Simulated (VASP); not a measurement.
# TePd (P6_3/mmc) in VASP: notebook

Runs on TePd. Level: PBEsol. Tasks: single point.

All numbers are computed with VASP 6.6.1; they aren't measurements. Logs are shortened: lines on timing, memory, paths and dates and some standing lists are left out, and cuts for length are marked.

### Step 1. The cell of the first run

It takes space group P6_3/mmc (No. 194, hexagonal). The conventional cell has a = 4.075 Å, b = 4.075 Å, c = 5.496 Å, α = 90.00°, β = 90.00°, γ = 120.00°. Within 3.7 Å of Te (site symmetry -6m2) lie 6 Pd at 2.72 Å and 6 Te at 3.62 Å. Within 3.6 Å of Pd (site symmetry -3m) lie 6 Te at 2.72 Å and 2 Pd at 2.75 Å.

### Step 2. Single point, PBEsol (19.76 Å³/atom)

File INCAR:

```
PREC = Accurate
ENCUT = 520
EDIFF = 1E-6
ISMEAR = 0
SIGMA = 0.1
LREAL = False
LASPH = True
NELM = 100
ALGO = Normal
ISIF = 2
LWAVE = False
LCHARG = True
GGA = PS
LELF = True
LVHAR = True
NBANDS = 24
```

File KPOINTS:

```
Automatic mesh
0
Gamma
  12 12 8
```

File POSCAR:

```
TePd
1.0
    4.0746845480      0.0000000000      0.0000000000
   -2.0373422740      3.5287803310      0.0000000000
    0.0000000000      0.0000000000      5.4962995459
Te Pd
2 2
Direct
    0.3333333333      0.6666666667      0.2500000000
    0.6666666667      0.3333333333      0.7500000000
    0.0000000000      0.0000000000      0.0000000000
    0.0000000000      0.0000000000      0.5000000000
```

Potentials or basis: VASP PAW PBE potentials, release 64 (Te, Pd).

The run is started by

```
$ cat potpaw_PBE.64/Te/POTCAR potpaw_PBE.64/Pd/POTCAR > POTCAR
$ mpirun -np 1 vasp_std > vasp.out
```

OUTCAR:

```text
PREC = Accurate
   ENCUT = 520
   EDIFF = 1E-6
   ISMEAR = 0
   LREAL = False
   LASPH = True
   NELM = 100
   ISIF = 2
   GGA = PS

 ion  position               nearest neighbor table
   1  0.333  0.667  0.250-   3 2.72   4 2.72   3 2.72   4 2.72   3 2.72   4 2.72   2 3.62   2 3.62
                             2 3.62   2 3.62   2 3.62   2 3.62
   2  0.667  0.333  0.750-   3 2.72   4 2.72   3 2.72   4 2.72   3 2.72   4 2.72   1 3.62   1 3.62
                             1 3.62   1 3.62   1 3.62   1 3.62
   3  0.000  0.000  0.000-   1 2.72   2 2.72   2 2.72   1 2.72   2 2.72   1 2.72   4 2.75   4 2.75

   4  0.000  0.000  0.500-   1 2.72   2 2.72   2 2.72   1 2.72   2 2.72   1 2.72   3 2.75   3 2.75

  LATTYP: Found a hexagonal cell.
 ALAT       =     4.0746845480
 C/A-ratio  =     1.3488895842

  Lattice vectors:

 A1 = (   4.0746845480,   0.0000000000,   0.0000000000)
 A2 = (  -2.0373422740,   3.5287803310,   0.0000000000)
 A3 = (   0.0000000000,   0.0000000000,   5.4962995459)

Analysis of symmetry for initial positions (statically):
=====================================================================
 Subroutine PRICEL returns:
 Original cell was already a primitive cell.

 Routine SETGRP: Setting up the symmetry group for a
 hexagonal supercell.

 Subroutine GETGRP returns: Found 24 space group operations
 (whereof 12 operations were pure point group operations)
 out of a pool of 24 trial point group operations.

The static configuration has the point symmetry D_3d.
 The point group associated with its full space group is D_6h.

Analysis of symmetry for dynamics (positions and initial velocities):
=====================================================================
 Subroutine PRICEL returns:
 Original cell was already a primitive cell.

 Routine SETGRP: Setting up the symmetry group for a
 hexagonal supercell.

 Subroutine GETGRP returns: Found 24 space group operations
 (whereof 12 operations were pure point group operations)
 out of a pool of 24 trial point group operations.

The dynamic configuration has the point symmetry D_3d.
 The point group associated with its full space group is D_6h.

 Subroutine INISYM returns: Found 24 space group operations
 (whereof 12 operations are pure point group operations),
 and found     1 'primitive' translations

----------------------------------------------------------------------------------------

                                     Primitive cell

  volume of cell :      79.0295

  direct lattice vectors                    reciprocal lattice vectors
     4.074684548  0.000000000  0.000000000     0.245417771  0.141692016  0.000000000
    -2.037342274  3.528780331  0.000000000     0.000000000  0.283384032  0.000000000
     0.000000000  0.000000000  5.496299546     0.000000000  0.000000000  0.181940593

  length of vectors
     4.074684548  4.074684548  5.496299546     0.283384032  0.283384032  0.181940593

  position of ions in fractional coordinates (direct lattice)
     0.333333333  0.666666667  0.250000000
     0.666666667  0.333333333  0.750000000
     0.000000000  0.000000000  0.000000000
     0.000000000  0.000000000  0.500000000

  ion indices of the primitive-cell ions
   primitive index   ion index
                 1           1
                 2           2
                 3           3
                 4           4

----------------------------------------------------------------------------------------

 KPOINTS: Automatic mesh

Automatic generation of k-mesh.
 Grid dimensions read from file:
 generate k-points for:   12   12    8

 Generating k-lattice:

  Cartesian coordinates                     Fractional coordinates (reciprocal lattice)
     0.020451481  0.011807668  0.000000000     0.083333333  0.000000000  0.000000000
     0.000000000  0.023615336  0.000000000     0.000000000  0.083333333  0.000000000
     0.000000000  0.000000000  0.022742574     0.000000000  0.000000000  0.125000000

  Length of vectors
     0.023615336  0.023615336  0.022742574

  Shift w.r.t. Gamma in fractional coordinates (k-lattice)
     0.000000000  0.000000000  0.000000000

 Subroutine IBZKPT returns following result:
 ===========================================

 Found     95 irreducible k-points:

 Following reciprocal coordinates:
            Coordinates               Weight
  0.000000  0.000000  0.000000      1.000000
  0.083333 -0.000000  0.000000      6.000000
  0.166667  0.000000  0.000000      6.000000
  0.250000  0.000000  0.000000      6.000000
  0.333333  0.000000  0.000000      6.000000
  0.416667  0.000000  0.000000      6.000000
[... 16 lines left out ...]
  0.250000  0.000000  0.125000     12.000000
  0.333333  0.000000  0.125000     12.000000
 [... further k-points ...]
   k-points           NKPTS =     95   k-points in BZ     NKDIM =     95   number of bands    NBANDS=     24
   number of dos      NEDOS =    301   number of ions     NIONS =      4
   total plane-waves  NPLWV =  37800
   dimension x,y,z NGX =    30 NGY =   30 NGZ =   42
   dimension x,y,z NGXF=    60 NGYF=   60 NGZF=   84
   ions per type =               2   2
   NGX,Y,Z   is equivalent  to a cutoff of  12.24, 12.24, 12.70 a.u.
   NGXF,Y,Z  is equivalent  to a cutoff of  24.48, 24.48, 25.41 a.u.
 SYSTEM =  unknown system
   PREC   = accura    normal or accurate (medium, high low for compatibility)
   ISTART =      0    job   : 0-new  1-cont  2-samecut
   ICHARG =      2    charge: 1-file 2-atom 10-const
   ISPIN  =      1    spin polarized calculation?
   LNONCOLLINEAR =      F non collinear calculations
   LSORBIT =      F    spin-orbit coupling
   LASPH  =      T    aspherical Exc in radial PAW
   ENCUT  =  520.0 eV  38.22 Ry    6.18 a.u.   7.58  7.58 10.22*2*pi/ulx,y,z
   NELM   =    100;   NELMIN=  2; NELMDL= -5     # of ELM steps
   EDIFF  = 0.1E-05   stopping-criterion for ELM
   LREAL  =      F    real-space projection
   EDIFFG = 0.1E-04   stopping-criterion for IOM
   NSW    =      0    number of steps for IOM
   IBRION =     -1    ionic relax: 0-MD 1-quasi-New 2-CG
   NFREE  =      0    steps in history (QN), initial steepest desc. (CG)
   ISIF   =      2    stress and relaxation
   ISYM   =      2    0-nonsym 1-usesym 2-fastsym
   POTIM  = 0.5000    time-step for ionic-motion
   TEBEG  =    0.0;   TEEND  =   0.0 temperature during run
   PSTRESS=    0.0 pullay stress
   NELECT =      32.0000    total number of electrons
   NUPDOWN=      -1.0000    fix difference up-down
   EMIN   =  10.00;   EMAX   =-10.00  energy-range for DOS
   EFERMI =   0.00;   METHOD = LEGACY
   ISMEAR =     0;   SIGMA  =   0.10  broadening in eV -4-tet -1-fermi 0-gaus
   EFERMI_NEDOS =   21; number of points for ismear=-14 and -15
   IALGO  =     38    algorithm
   IMIX   =      4    mixing-type and parameters
     AMIX     =   0.40;   BMIX     =  1.00
     AMIX_MAG =   1.60;   BMIX_MAG =  1.00
  volume/ion in A,a.u.               =      19.76       133.33
  Fermi-wavevector in a.u.,A,eV,Ry     =   1.211142  2.288727 19.957917  1.466866
  Thomas-Fermi vector in A             =   2.346667
   LORBIT       =      0    0 simple, 1 ext, 2 COOP (PROOUT), +10 PAW based schemes
   GGA     = PS    functional components
   LHFCALC =     F    Hartree Fock is set to
   AEXX    =    0.0000 exact exchange contribution
   IVDW    =     0    specifies the selected vdW correction
   LEPSILON=     F    determine dielectric tensor
   LRPA    =     F    only Hartree local field effects (RPA)
 non-spin polarized calculation
 Gauss-broadening in eV      SIGMA  =   0.10
  energy-cutoff  :      520.00
  volume of cell :       79.03
 maximum number of plane-waves:      2163
   NGX = 15   NGY = 15   NGZ = 21

 number of electron      32.0000001 magnetization

 Free energy of the ion-electron system (eV)
  ---------------------------------------------------
  ext. energy  EPLUGINS =         0.00000000
  ---------------------------------------------------
  free energy    TOTEN  =       -20.39010085 eV

  energy without entropy =      -20.37714708  energy(sigma->0) =      -20.38362397

 E-fermi :  10.2173     XC(G=0): -11.6336

 val. band max:       10.2169536827   @ k =   0.3333   0.1667   0.2500
 cond. band min:      10.2313214539   @ k =   0.0833  -0.0000   0.3750
 fundamental gap:      0.0143677712
 Fermi energy:        10.2172679888

 k-point     1 :       0.0000    0.0000    0.0000
  band No.  band energies     occupation
      1      -3.8847      2.00000
      2      -1.0867      2.00000
      3       3.1027      2.00000
      4       4.1908      2.00000
      5       4.1908      2.00000
      6       5.1414      2.00000
[... 16 lines left out ...]
     23      18.3467      0.00000
     24      18.3467      0.00000

 k-point     2 :       0.0833   -0.0000    0.0000
  band No.  band energies     occupation
      1      -3.8144      2.00000
      2      -1.1208      2.00000
      3       3.1956      2.00000
      4       4.2174      2.00000
      5       4.2667      2.00000
      6       5.1218      2.00000
[... 16 lines left out ...]
     23      17.5073      0.00000
     24      17.8137      0.00000

 k-point     3 :       0.1667    0.0000    0.0000
  band No.  band energies     occupation
      1      -3.6088      2.00000
      2      -1.2154      2.00000
      3       3.4682      2.00000
      4       4.2872      2.00000
      5       4.4730      2.00000
      6       5.0154      2.00000
[... 16 lines left out ...]
     23      16.4327      0.00000
     24      16.9628      0.00000

 k-point     4 :       0.2500    0.0000    0.0000
  band No.  band energies     occupation
      1      -3.2861      2.00000
      2      -1.3546      2.00000
      3       3.8969      2.00000
      4       4.3698      2.00000
      5       4.4730      2.00000
      6       4.8771      2.00000
[... 16 lines left out ...]
     23      16.4330      0.00000
     24      17.5261      0.00000

 k-point     5 :       0.3333    0.0000    0.0000
  band No.  band energies     occupation
      1      -2.8819      2.00000
      2      -1.5285      2.00000
      3       3.7910      2.00000
      4       4.4143      2.00000
      5       4.4248      2.00000
      6       5.1463      2.00000
[... 16 lines left out ...]
     23      17.4316      0.00000
     24      18.7130      0.00000

 k-point     6 :       0.4167    0.0000    0.0000
  band No.  band energies     occupation
      1      -2.4563      2.00000
      2      -1.7454      2.00000
      3       3.2048      2.00000
      4       4.4402      2.00000
      5       4.8241      2.00000
      6       5.2285      2.00000
[... 16 lines left out ...]
     23      18.7131      0.00000
     24      19.7841      0.00000
[... 379 lines left out ...]
 k-point    21 :       0.0833   -0.0000    0.1250
  band No.  band energies     occupation
      1      -3.7474      2.00000
      2      -1.3073      2.00000
      3       3.4135      2.00000
      4       4.2767      2.00000
      5       4.3653      2.00000
      6       5.2049      2.00000
[... 16 lines left out ...]
     23      16.9812      0.00000
     24      17.6423      0.00000

 k-point    22 :       0.1667    0.0000    0.1250
  band No.  band energies     occupation
      1      -3.5452      2.00000
      2      -1.3621      2.00000
      3       3.5407      2.00000
      4       4.3437      2.00000
      5       4.6610      2.00000
      6       5.0925      2.00000
[... 16 lines left out ...]
     23      16.5273      0.00000
     24      17.0850      0.00000

 k-point    23 :       0.2500    0.0000    0.1250
  band No.  band energies     occupation
      1      -3.2289      2.00000
      2      -1.4528      2.00000
      3       3.7777      2.00000
      4       4.4224      2.00000
      5       4.5679      2.00000
      6       5.1003      2.00000
[... 16 lines left out ...]
     23      17.0495      0.00000
     24      17.6190      0.00000

 k-point    24 :       0.3333    0.0000    0.1250
  band No.  band energies     occupation
      1      -2.8348      2.00000
      2      -1.5821      2.00000
      3       3.7348      2.00000
      4       4.2495      2.00000
      5       4.4738      2.00000
      6       5.2956      2.00000
[... 16 lines left out ...]
     23      17.4568      0.00000
     24      18.7894      0.00000

 [... further k-points ...]

------------------------ aborting loop because EDIFF is reached ----------------------------------------

  FORCE on cell =-STRESS in cart. coord.  units (eV):
  Direction    XX          YY          ZZ          XY          YZ          ZX
  --------------------------------------------------------------------------------------
  -------------------------------------------------------------------------------------
  Total        4.1600247      4.1600247      4.1671104      0.0000000      0.0000000      0.0000000
  in kB       84.3368706     84.3368706     84.4805208      0.0000000      0.0000000      0.0000000
  external PRESSURE =      84.3847540 kB  Pullay stress =       0.0000000 kB

 VOLUME and BASIS-vectors are now :
 -----------------------------------------------------------------------------
  energy-cutoff  :      520.00
  volume of cell :       79.03
      direct lattice vectors                 reciprocal lattice vectors
     4.074684548  0.000000000  0.000000000     0.245417771  0.141692016  0.000000000
    -2.037342274  3.528780331  0.000000000     0.000000000  0.283384032  0.000000000
     0.000000000  0.000000000  5.496299546     0.000000000  0.000000000  0.181940593

 POSITION                                       TOTAL-FORCE (eV/Angst)
 -----------------------------------------------------------------------------------
     -0.00000      2.35252      1.37407         0.000000      0.000000      0.000000
      2.03734      1.17626      4.12222         0.000000     -0.000000      0.000000
      0.00000      0.00000      0.00000        -0.000000      0.000000      0.000000
      0.00000      0.00000      2.74815        -0.000000      0.000000      0.000000
 -----------------------------------------------------------------------------------
    total drift:                               -0.000000      0.000000      0.000000

  FREE ENERGIE OF THE ION-ELECTRON SYSTEM (eV)
  ---------------------------------------------------
  free  energy   TOTEN  =       -20.3901008514 eV

  energy  without entropy=      -20.3771470826  energy(sigma->0) =      -20.38362397
```

Wall time 4 min (1 thread of Intel Xeon 8259CL, shared host); peak memory 0.3 GiB.

What came out:

| Property | Result |
| --- | --- |
| Free energy | -20.3901 eV |
| Pressure | 8.4 GPa |
| Band gap on the k mesh | zero (bands 16 and 17 overlap by 1.44 eV) |

Caveat: the cell stands under pressure; the PAW data sets were made with another functional, which shifts forces and pressure a little; spin-orbit coupling is left out, which moves the levels of the heavy elements.

### Step 3. Single point, PBEsol (20.39 Å³/atom)

This run uses another cell than the first one, of 20.39 Å³/atom.

File INCAR:

```
PREC = Accurate
ENCUT = 520
EDIFF = 1E-7
ISMEAR = 0
SIGMA = 0.1
LREAL = F
LASPH = T
NELM = 60
ALGO = Normal
ISIF = 2
LWAVE = F
LCHARG = T
GGA = PS
LELF = T
LVHAR = T
NBANDS = 24
```

File KPOINTS:

```
regular mesh
0
Gamma
  12 12 8
```

File POSCAR:

```
TePd
1.0
    4.1149707908      0.0000000000      0.0000000000
   -2.0574853954      3.5636692407      0.0000000000
    0.0000000000      0.0000000000      5.5612029609
Te Pd
2 2
Direct
    0.3333333333      0.6666666667      0.2500000000
    0.6666666667      0.3333333333      0.7500000000
    0.0000000000      0.0000000000      0.0000000000
    0.0000000000      0.0000000000      0.5000000000
```

Potentials or basis: VASP PAW PBE potentials, release 64 (Te, Pd).

The run is started by

```
$ cat potpaw_PBE.64/Te/POTCAR potpaw_PBE.64/Pd/POTCAR > POTCAR
$ mpirun -np 1 vasp_std > vasp.out
```

Wall time 4.6 min (1 thread of Intel Xeon 8259CL, shared host); peak memory 0.31 GiB.

It converged, with:

```yaml
Free_energy: -20.4861 eV
Pressure: 3.8 GPa
Band_gap_on_the_k_mesh: zero (bands 16 and 17 overlap by 1.38 eV)
```

Stress tensor (GPa, compression positive):
```
3.86 0.00 0.00
0.00 3.86 0.00
0.00 0.00 3.75
```

Levels at points of the mesh, in eV from the Fermi level:
| k point | band 14 | band 15 | band 16 | band 17 | band 18 | band 19 |
| --- | --- | --- | --- | --- | --- | --- |
| (0.00, 0.00, 0.00) | -1.17 | -0.20 | 0.55 | 1.85 | 1.85 | 2.14 |
| (0.50, 0.00, 0.00) | -2.30 | -2.24 | -1.60 | 0.92 | 2.38 | 3.86 |
| (0.00, 0.00, 0.50) | -1.91 | 0.89 | 0.89 | 0.89 | 0.89 | 4.50 |
| (0.50, 0.00, 0.50) | -2.80 | -0.50 | -0.50 | 0.50 | 0.50 | 3.43 |

Caveat: the cell stands under pressure; the PAW data sets were made with another functional, which shifts forces and pressure a little; spin-orbit coupling is left out, which moves the levels of the heavy elements.

### Step 4. Single point, PBEsol

This run uses another cell than the first one, of 21.02 Å³/atom.

File INCAR:

```
SYSTEM = TePd
  ALGO = Normal
  EDIFF = 1E-6
  ENCUT = 520
  GGA = PS
  ISIF = 2
  ISMEAR = 0
  LASPH = .TRUE.
  LCHARG = .TRUE.
  LELF = .TRUE.
  LREAL = .FALSE.
  LVHAR = .TRUE.
  LWAVE = .FALSE.
  NBANDS = 24
  NELM = 60
  PREC = Accurate
  SIGMA = 0.1
```

File KPOINTS:

```
k-points
0
G
  12 12 8
  0 0 0
```

File POSCAR:

```
TePd
1.0
    4.1569631890      0.0000000000      0.0000000000
   -2.0784815945      3.6000357243      0.0000000000
    0.0000000000      0.0000000000      5.6179538495
Te Pd
2 2
Direct
    0.3333333333      0.6666666667      0.2500000000
    0.6666666667      0.3333333333      0.7500000000
    0.0000000000      0.0000000000      0.0000000000
    0.0000000000      0.0000000000      0.5000000000
```

The run is started by

```
$ cat potpaw_PBE.64/Te/POTCAR potpaw_PBE.64/Pd/POTCAR > POTCAR
$ mpirun -np 1 vasp_std > vasp.out
```

Run time: 3.9 min. Hardware: 1 thread of Intel Xeon 8259CL, shared host; peak memory 0.32 GiB.

Results (log left out):

```yaml
Free_energy: -20.5156 eV
Pressure: 0.0 GPa
Band_gap_on_the_k_mesh: zero (bands 16 and 17 overlap by 1.34 eV)
```

Levels at points of the mesh, in eV from the Fermi level:
| k point | band 12 | band 13 | band 14 | band 15 | band 16 | band 17 | band 18 | band 19 | band 20 | band 21 |
| --- | --- | --- | --- | --- | --- | --- | --- | --- | --- | --- |
| (0.00, 0.00, 0.00) | -2.15 | -1.13 | -1.13 | -0.19 | 0.53 | 1.78 | 1.78 | 2.22 | 3.32 | 5.13 |
| (0.50, 0.00, 0.00) | -2.84 | -2.31 | -2.18 | -2.13 | -1.58 | 0.89 | 2.28 | 3.86 | 3.95 | 4.89 |
| (0.00, 0.00, 0.50) | -3.13 | -1.86 | -1.86 | 0.86 | 0.86 | 0.86 | 0.86 | 4.46 | 4.46 | 5.80 |
| (0.50, 0.00, 0.50) | -2.84 | -2.66 | -2.66 | -0.45 | -0.45 | 0.45 | 0.45 | 3.41 | 3.41 | 6.52 |

Caveat: the PAW data sets were made with another functional, which shifts forces and pressure a little; spin-orbit coupling is left out, which moves the levels of the heavy elements.

### Step 5. Summary

| cell | gap on the mesh (eV) | pressure (GPa) |
| --- | --- | --- |
| a = 4.075, b = 4.075, c = 5.496 Å, angles 90.0, 90.0, 120.0°, 4 atoms | none | 8.4 |
| a = 4.115, b = 4.115, c = 5.561 Å, angles 90.0, 90.0, 120.0°, 4 atoms | none | 3.8 |
| a = 4.157, b = 4.157, c = 5.618 Å, angles 90.0, 90.0, 120.0°, 4 atoms | none | 0.0 |

Alike in all rows: task single point; level PBEsol; potentials or basis VASP PAW PBE potentials, release 64 (Te, Pd); no spin polarisation; k mesh 12 × 12 × 8; cutoff (eV) 520; smearing gaussian 0.1 eV.

Caveats: the PAW data sets were made with another functional, which shifts forces and pressure a little; spin-orbit coupling is left out, which moves the levels of the heavy elements; the cell stands under pressure (at least some runs).

Total energies depend on the potentials used, so only differences within one code and one set of settings carry meaning.

The gap in the log of VASP goes by the Fermi energy; the results here count the filled bands.